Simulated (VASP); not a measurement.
Here is a VASP 6.6.1 calculation.

File INCAR:

```
PREC = Accurate
ENCUT = 520
EDIFF = 1E-6
ISMEAR = -1
SIGMA = 0.05
LREAL = False
LASPH = True
NELM = 100
ALGO = Normal
ISIF = 2
LWAVE = False
LCHARG = False
ISPIN = 2
MAGMOM = 6 0 0
LORBIT = 11
LMAXMIX = 6
GGA = RE
NBANDS = 26
```

File KPOINTS:

```
Automatic mesh
0
Gamma
  7 7 7
```

File POSCAR:

```
TbO2
1.0
    0.0000000000      2.6100000000      2.6100000000
    2.6100000000      0.0000000000      2.6100000000
    2.6100000000      2.6100000000      0.0000000000
Tb O
1 2
Direct
    0.0000000000      0.0000000000      0.0000000000
    0.7500000000      0.7500000000      0.7500000000
    0.2500000000      0.2500000000      0.2500000000
```

The input KPOINTS_OPT:

```
path GXWKGLUWLK,UX
20
line-mode
reciprocal
 0.0000000000  0.0000000000  0.0000000000  G
 0.5000000000  0.0000000000  0.5000000000  X

 0.5000000000  0.0000000000  0.5000000000  X
 0.5000000000  0.2500000000  0.7500000000  W

 0.5000000000  0.2500000000  0.7500000000  W
 0.3750000000  0.3750000000  0.7500000000  K

 0.3750000000  0.3750000000  0.7500000000  K
 0.0000000000  0.0000000000  0.0000000000  G

 0.0000000000  0.0000000000  0.0000000000  G
 0.5000000000  0.5000000000  0.5000000000  L

 0.5000000000  0.5000000000  0.5000000000  L
 0.6250000000  0.2500000000  0.6250000000  U

 0.6250000000  0.2500000000  0.6250000000  U
 0.5000000000  0.2500000000  0.7500000000  W

 0.5000000000  0.2500000000  0.7500000000  W
 0.5000000000  0.5000000000  0.5000000000  L

 0.5000000000  0.5000000000  0.5000000000  L
 0.3750000000  0.3750000000  0.7500000000  K

 0.6250000000  0.2500000000  0.6250000000  U
 0.5000000000  0.0000000000  0.5000000000  X
```

Potentials or basis: VASP PAW PBE potentials, release 64 (Tb, O).

Launch:

```bash
$ cat potpaw_PBE.64/Tb/POTCAR potpaw_PBE.64/O/POTCAR > POTCAR
$ mpirun -np 1 vasp_std > vasp.out
```

Problem. Estimate the band gap on the k mesh.

Solution. 0.34 eV, indirect (least direct gap 0.39 eV).

Problem. Predict the pressure.

Solution. 16.9 GPa.

Caveat: the magnetic or orbital state may not be the lowest; the PAW data sets were made with another functional, which shifts forces and pressure a little; spin-orbit coupling is left out, which moves the levels of the heavy elements; the mesh misses the band edges, which the band path finds closer together; without U or exact exchange the f levels are misplaced, which can shift volumes. The state reached can hang on the start; a lower one may exist.

Timing: the revPBE band structure behind this (3 atoms in its input) took 3.2 min of wall time on one MPI rank of Intel Xeon 6975P-C (Granite Rapids). The host was shared, so the time is rough.
